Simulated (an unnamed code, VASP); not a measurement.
**ZnS: VASP beside the unnamed code**

Aim: how closely do two programs agree when they are given the same cell, functional and k mesh? The cell is taken from a series of runs on this material, whose earlier steps may have relaxed, scaled, displaced or heated it; both programs get it as it stands.

Calculated with the unnamed code; plane waves, with VASP 6.6.1 beside it; LDA.

### Step 1. Set-up

The structure is cubic, space group F-43m (No. 216). The conventional cell has a = 5.270 Å, b = 5.270 Å, c = 5.270 Å, α = 90.00°, β = 90.00°, γ = 90.00°. Nearest to Zn lie 4 S at 2.28 Å. Nearest to S lie 4 Zn at 2.28 Å. Farther neighbours and most contacts between anions are not listed.

Structure file:

```cif
data_structure
_symmetry_space_group_name_H-M 'F-43m'
_symmetry_Int_Tables_number 216
_cell_length_a 5.2701
_cell_length_b 5.2701
_cell_length_c 5.2701
_cell_angle_alpha 90.000
_cell_angle_beta 90.000
_cell_angle_gamma 90.000
_cell_volume 146.37
loop_
_atom_site_label
_atom_site_type_symbol
_atom_site_symmetry_multiplicity
_atom_site_Wyckoff_symbol
_atom_site_fract_x
_atom_site_fract_y
_atom_site_fract_z
_atom_site_occupancy
Zn1 Zn 4 d 0.25000 0.25000 0.75000 1
S1 S 4 a 0.00000 0.00000 0.00000 1
```

### Step 2. The unnamed code: zone-centre phonons, LDA

The unnamed code runs on its PAW soft_1 files.

Second derivatives magnify differences that forces hide, and they need a tight electronic threshold.

input.yaml

```yaml
crystal:
  lattice:
    - [0.0, 2.6350490922, 2.6350490922]
    - [2.6350490922, 0.0, 2.6350490922]
    - [2.6350490922, 2.6350490922, 0.0]
  atoms:
    - { symbol: Zn, position: [0.25, 0.25, 0.25] }
    - { symbol: S, position: [0.0, 0.0, 0.0] }
kpoints:
  mp_grid: { grid: [12, 12, 12] }
hamiltonian:
  xc: lda
  pseudopotentials: { kind: paw, paw: { folder: soft_1 }, xc_functional: pbe }
scf:
  occupations: { method: fixed }
  lower_state_search: "off"
output:
  eigenvalues: true
phonons:
  method: dfpt
  dielectric: true
  rigid_motions: translations
  qmesh: [4, 4, 4]
  temperatures: { t_max: 1000, t_step: 50 }
  qpath:
    path:
      - [[0.0, 0.0, 0.0], [-0.5, -0.5, 0.0], [-0.375, -0.375, 0.25]]
      - [[-0.375, 0.0, 0.375], [0.0, 0.0, 0.0], [0.0, 0.0, 0.5], [-0.5, -0.25, 0.25], [-0.5, -0.5, 0.0]]
    npoints: 10
```

Launch:

```console
> dft run input.yaml --threads 8 --pin off --max-ram 16384MiB --backend cpu --events-out ev --progress --plain --runs-dir out
```

Numbers of over 12 decimals in the logs are rounded to 6 here.

Log:

```text
Warning: phonons: the dynamical matrix that this run interpolates holds no multipole term above the dipole-dipole one, and a site of this crystal is no centre of inversion, so its interpolated transverse optical and acoustic branches and sound speeds can stay off near Gamma, and the density of states and the thermodynamics with them. What a run solves at a wave vector of phonons.qpoints, Gamma apart, where the deck admits one, is free of this, and under fd what a larger phonons.supercell samples
Engine: dft, aarch64-unknown-linux-gnu
Pseudopotentials: kind: paw
Pseudopotential: Zn, paw, valence charge 12, recommended cutoff 420 eV (normal), soft_1/Zn.paw
Pseudopotential: S, paw, valence charge 6, recommended cutoff 420 eV (normal), soft_1/S.paw
Functional definition: SPW92
  exchange = slater_x
  correlation = pw_c
Crystal: 2 atoms, lattice volume = 36.593 Å³
Basis set: ecut = 420 eV, 725 PW (Γ), exchange–correlation on 50×50×50 points (8 copies of the dense FFT grid, shifted against one another)
Bands: 13, of which v1, the nominal top of the filled ones, is band 9 counted from 1 (8 counted from 0)
Symmetry: 24 space group operations
k-points: 280 of 1728 (irreducible under 4 space group operations, time reversal used)
Non-local potential: Zn, projectors of the file, l = 0: 2, l = 1: 2, l = 2: 3, l = 3: 1
Non-local potential: S, projectors of the file, l = 0: 2, l = 1: 2, l = 2: 1
PAW form: soft (Blöchl's): semilocal exchange-correlation on the pseudo side does not see the compensation charge
PAW frozen core: Zn, regenerated for the run's functional, and the local potential with it (the file was generated under x = pbe(κ = 0.804, μ = 0.219515), c = pbe(β = 0.066725))
PAW frozen core: S, regenerated for the run's functional, and the local potential with it (the file was generated under x = pbe(κ = 0.804, μ = 0.219515), c = pbe(β = 0.066725))
PAW one-centre angular grid: Zn, 590 points (default); XC on 64 Gauss nodes
PAW one-centre angular grid: S, 110 points (default); XC on 64 Gauss nodes
Initial density: superposition of atomic densities (chi_scale 0.1, normalization cell, long waves kept (reshape's long-wave potential 0.00 eV rms))
Initial wavefunctions: pseudopotential atomic-orbital guess
Functional: x = slater, c = lda
SCF iter   1: F=—  HF=-4117.544891 eV  |F-HF|=—  |Δ(HF+E_count)|=         —  Δρ=3.83e-2  dr2=3.40e-1  ethr=3.10e-3  ⟨swp⟩=5.1  Hψ=21857  notcnv=0  defer=527
preconditioner: auto → none  [insulator: Δε(μ)=2.451 eV  Ē_g=12.860 eV  n_scr=14 (ndim 8)  ℏωp=26.0 eV  f_vac=0.000  ε∞_Penn≈5.1]
SCF iter   2: F=—  HF=-4117.455927 eV  |F-HF|=—  |Δ(HF+E_count)|=   8.90e-2  Δρ=1.47e-2  dr2=4.06e-2  ethr=1.89e-3  ⟨swp⟩=2.7  Hψ=8646  notcnv=0  defer=536
SCF iter   3: F=—  HF=-4117.445405 eV  |F-HF|=—  |Δ(HF+E_count)|=   1.05e-2  Δρ=9.87e-3  dr2=1.75e-2  ethr=2.26e-4  ⟨swp⟩=2.0  Hψ=6450  notcnv=0  defer=550
SCF iter   4: F=—  HF=-4117.440527 eV  |F-HF|=—  |Δ(HF+E_count)|=   4.88e-3  Δρ=2.40e-3  dr2=1.35e-3  ethr=9.70e-5  ⟨swp⟩=2.0  Hψ=8689  notcnv=0  defer=550
SCF iter   5: F=—  HF=-4117.440342 eV  |F-HF|=—  |Δ(HF+E_count)|=   1.85e-4  Δρ=6.27e-4  dr2=8.19e-5  ethr=7.52e-6  ⟨swp⟩=2.1  Hψ=6247  notcnv=0  defer=550
SCF iter   6: F=—  HF=-4117.440354 eV  |F-HF|=—  |Δ(HF+E_count)|=   1.17e-5  Δρ=1.38e-4  dr2=3.12e-6  ethr=4.55e-7  ⟨swp⟩=2.3  Hψ=6096  notcnv=0  defer=3
SCF iter   7: F=—  HF=-4117.440353 eV  |F-HF|=—  |Δ(HF+E_count)|=   9.56e-7  Δρ=2.23e-5  dr2=8.24e-8  ethr=1.73e-8  ⟨swp⟩=2.0  Hψ=5563  notcnv=0
SCF iter   8: F=—  HF=-4117.440353 eV  |F-HF|=—  |Δ(HF+E_count)|=   4.80e-9  Δρ=2.14e-6  dr2=8.06e-10  ethr=4.58e-10  ⟨swp⟩=2.0  Hψ=5914  notcnv=0
SCF iter   9: F=-4117.440353 eV  HF=-4117.440353 eV  |F-HF|=6.91e-11  |Δ(HF+E_count)|=  7.30e-10  Δρ=3.90e-7  dr2=2.59e-11  ethr=1.00e-12  ⟨swp⟩=8.2  Hψ=25422  notcnv=0
SCF 1 converged in 9 iterations: F = -4117.440353 eV  dr2 = 2.59e-11
  greatest PAW one-centre occupation: 0.983 electrons in one spin orbital (limit 2), on the Zn atom at site 0 (counted from 0), in its partial waves of l = 2
NSCF: frozen V_eff on 1 k-points
DFPT response loops at Γ: preconditioner auto → none (the input reference at scf.mixing.eps_inf says where Resta's filter doesn't serve); β = 0.50; Broyden in place of MSR1
── the response to a field inside a basis, on 12×12×12 k-points: an SCF that follows is theirs, and a resumed run solves both again ──
Bands: 10, of which v1, the nominal top of the filled ones, is band 9 counted from 1 (8 counted from 0)
k-points: 182 of 1728 (irreducible under 6 space group operations, time reversal used)
Initial density: handed on by an earlier stage of this run
Initial wavefunctions: pseudopotential atomic-orbital guess (no wavefunctions were taken with the density)
Eigensolver: Dense (182 Hₖ)
SCF iter   1: F=—  HF=-4117.440716 eV  |F-HF|=—  |Δ(HF+E_count)|=         —  Δρ=2.63e-4  dr2=5.36e-6  ethr=1.00e-1
preconditioner: auto → none  [insulator: Δε(μ)=2.359 eV  Ē_g=10.168 eV  n_scr=14 (ndim 8)  ℏωp=26.0 eV  f_vac=0.011  ε∞_Penn≈7.6]
SCF iter   2: F=—  HF=-4117.440716 eV  |F-HF|=—  |Δ(HF+E_count)|=   7.36e-8  Δρ=2.20e-4  dr2=6.53e-6  ethr=2.98e-8
SCF iter   3: F=—  HF=-4117.440720 eV  |F-HF|=—  |Δ(HF+E_count)|=   4.01e-6  Δρ=2.01e-4  dr2=8.57e-6  ethr=2.98e-8
[...]
E sigma→0 (E₀):  -4117.440353 eV
Fermi energy:    6.509882 eV
--- Per-component energies (eV) ---
  E_band       = 11.230298
  E_kinetic    = 256.396082
  E_local      = -2223.224611  (includes V_loc(G=0)·N_el)
  E_nonlocal   = 857.387036
  E_hartree    = 844.500310
  E_xc         = -167.082800
  E_vxc        = -136.028676  (∫ρ·V_xc dr)
  E_paw        = -2401.901514  (= ΣΔE_a)
  E_vpaw       = -432.299637  (= ΣTr[D̂ρ^β])
  E_aug_tail   = -0.000241  (compensation charges beyond the density's cutoff)
  E_ewald      = -1285.224955
  E_core_change = 1.710341  (= ΣΔE_core)
  E_smearing   = -0.000000  (= −TS)
  E_closure    = 0.000000  (closes the sum)
  Σ components = -4117.440353   (vs F -4117.440353, Δ=0.00e0)
--- Band table (eV; the first three rows and the last of 280) ---
  k-point 0: bands = [... 5 lower, 0.2673, 6.5099, 6.5099, 6.5099, 8.6974, 12.6635, 12.6635, 12.6635]
  k-point 1: bands = [... 5 lower, 0.2660, 5.8693, 6.4294, 6.4294, 9.1829, 12.6056, 12.7986, 12.7986]
  k-point 2: bands = [... 5 lower, 0.2646, 4.6763, 6.2235, 6.2235, 9.8016, 12.7367, 13.1059, 13.1059]
  k-point 279: bands = [... 5 lower, 0.7599, 1.4551, 3.3187, 3.4358, 12.0090, 12.7231, 14.3224, 14.4610]
--- Phonons (Γ-DFPT): 2 representative perturbations + reference, on 280 of 1728 k-points (Σ response iterations 6) ---
  k mesh reduced under 4 symmetry operations, with k and −k counted as one. Each operation leaves every solved perturbation unchanged. A smaller set is not considered because the run solves the response to a homogeneous field
  ASR residual: 3.263e-4 → 0.000e0 eV/Å²; symmetrization residual: 2.979e-6 eV/Å²
  ASR residual per site (eV/Å²): 3.26e-4 2.71e-5
  Γ frequencies (cm⁻¹): 0.00 0.00 0.00 298.37 298.37 298.37
  ε∞ (high-frequency dielectric tensor):
        6.171091    -0.000000     0.000000
       -0.000000     6.171091     0.000000
        0.000000     0.000000     6.171091
  ε⁰ (static dielectric tensor: ions relaxed, cell fixed):
        8.644246    -0.000000     0.000000
       -0.000000     8.644246    -0.000000
        0.000000    -0.000000     8.644246
  ε⁰ − ε∞ (ionic part):
        2.473155     0.000000     0.000000
        0.000000     2.473155    -0.000000
        0.000000    -0.000000     2.473155
  softest optical mode at Γ: 298.37 cm⁻¹; the repairs (sum rule, projections) moved no ω² at Γ by more than (1.23 cm⁻¹)²
  Born effective charges Z* (e; rows j = field, columns β = displacement):
    site 0:
         1.87675   -0.00000    0.00000
         0.00000    1.87675    0.00000
        -0.00000    0.00000    1.87675
    site 1:
        -1.87675    0.00000   -0.00000
        -0.00000   -1.87675   -0.00000
         0.00000   -0.00000   -1.87675
  Z* charge neutrality: 6.958e-5 e pre-enforcement
  solved inside a basis spanned on kpoints, on 12×12×12 k-points, its susceptibility summed on 16×16×16: ε∞ is read to err by 1.6e-2, Z* by 1.2e-2 e (field_mesh: kpoints solves on kpoints); Z* is corrected for what the basis lacks
  optical modes at Γ without the LO–TO term, one row a degenerate level:
      ω (cm⁻¹)  modes    IR ((D/Å)²/amu)
        298.37      3            11.3325
  optical modes at Γ + LO–TO along q̂ = [1.0000, 0.0000, 0.0000]:
      ω (cm⁻¹)  modes    IR ((D/Å)²/amu)
        298.37      2             7.5550
        353.14      1             3.7775
  optical modes at Γ + LO–TO along q̂ = [0.0000, 1.0000, 0.0000]:
      ω (cm⁻¹)  modes    IR ((D/Å)²/amu)
        298.37      2             7.5550
        353.14      1             3.7775
  optical modes at Γ + LO–TO along q̂ = [0.0000, 0.0000, 1.0000]:
      ω (cm⁻¹)  modes    IR ((D/Å)²/amu)
        298.37      2             7.5550
        353.14      1             3.7775
--- Phonons (arbitrary-q DFPT): 8 irreducible q on the 4×4×4 mesh ---
  q = [0.0000, 0.0000, 0.0000] (star 1, of the zone-centre solve; hermiticity 8.46e-7, symmetrization 1.15e-14): -0.00 -0.00 0.00 298.37 298.37 298.37
  q = [0.0000, 0.0000, 0.2500] (star 8, 2 solved perturbations on 936 of 1728 k-point pairs; hermiticity 5.78e-7, symmetrization 1.24e-13): 56.66 56.66 147.24 306.59 306.59 352.59
  q = [0.0000, 0.0000, -0.5000] (star 4, 2 solved perturbations on 476 of 1728 k-point pairs; hermiticity 5.64e-7, symmetrization 1.40e-13): 69.67 69.67 202.66 313.85 313.85 353.98
  q = [0.0000, 0.2500, 0.2500] (star 6, 4 solved perturbations in 1608 linear systems a pass and spin channel, the states on 510 of 1728 k-point pairs; hermiticity 6.74e-7, symmetrization 1.34e-13): 78.51 78.51 151.72 316.88 316.88 349.90
  q = [0.0000, 0.2500, -0.5000] (star 24, 4 solved perturbations in 5328 linear systems a pass and spin channel, the states on 1728 of 1728 k-point pairs; hermiticity 5.53e-7, symmetrization 1.09e-13): 86.32 111.76 195.08 324.02 324.69 354.90
  q = [0.0000, 0.2500, -0.2500] (star 12, 4 solved perturbations in 2892 linear systems a pass and spin channel, the states on 936 of 1728 k-point pairs; hermiticity 5.90e-7, symmetrization 1.19e-13): 78.57 112.55 179.15 314.46 324.92 355.93
  q = [0.0000, -0.5000, -0.5000] (star 3, 4 solved perturbations in 886 linear systems a pass and spin channel, the states on 280 of 1728 k-point pairs; hermiticity 7.53e-7, symmetrization 2.72e-13): 90.81 90.81 220.99 333.42 333.42 341.29
  q = [0.2500, -0.5000, -0.2500] (star 6, 4 solved perturbations in 1544 linear systems a pass and spin channel, the states on 510 of 1728 k-point pairs; hermiticity 7.35e-7, symmetrization 1.38e-13): 105.99 120.97 200.96 318.38 337.19 357.96
  sum rule: each row above includes the acoustic sum rule's correction from the zone centre's row sums; it moved no ω² by more than (1.16 cm⁻¹)²
  mesh force constants: q→R imaginary residual 1.75e-18; ASR residual 3.263e-4 → 0.000e0 eV/Å²; symmetrization residual 3.553e-15 eV/Å²
  interpolated dispersion: 63 rows × 6 modes
  density of states and harmonic sums: on the 20×20×20 q-mesh, interpolated from the force constants of a 4×4×4 supercell (with the dipole–dipole term)
  largest difference from the sums on the solved wave vectors: F 1.00e-2 eV, S 1.40e-5 and C_V 4.00e-6 eV/K
  zero-point energy: 0.084029 eV/cell   skipped modes (ω ≤ 0): 3   left out of the sums: 6.25e-5 of the cell's modes: C_V's classical limit lies that fraction below 3 k_B per atom; for a crystal, a wire or a layer, F and S can be off by more, and a phonons.interpolated_qmesh denser along its periods is the remedy for the sampling
[key lines of the parts left out:]
SCF converged after 9 iterations
Free energy (F): -4117.440353 eV
```

Run time: 2 min. Hardware: 8 threads of Arm Neoverse V1, shared host; peak memory 2.3 GiB.

(Continued in part 2 of 2.)

[Lines on the potential files, build, host, timing and source positions are cut from VASP's logs without a mark.]

[Logs are printed without paths, hosts, clocks, repeated set-up lines and the standing remarks that a program may print on its own settings, such as how far it seeks lower states.]

[Hosts, paths, dates, database ids (printed as entryN), source tags and the programs' standing remarks are cut or masked in the printed files.]

[VASP runs that did not converge can be left out without a line of their own.]
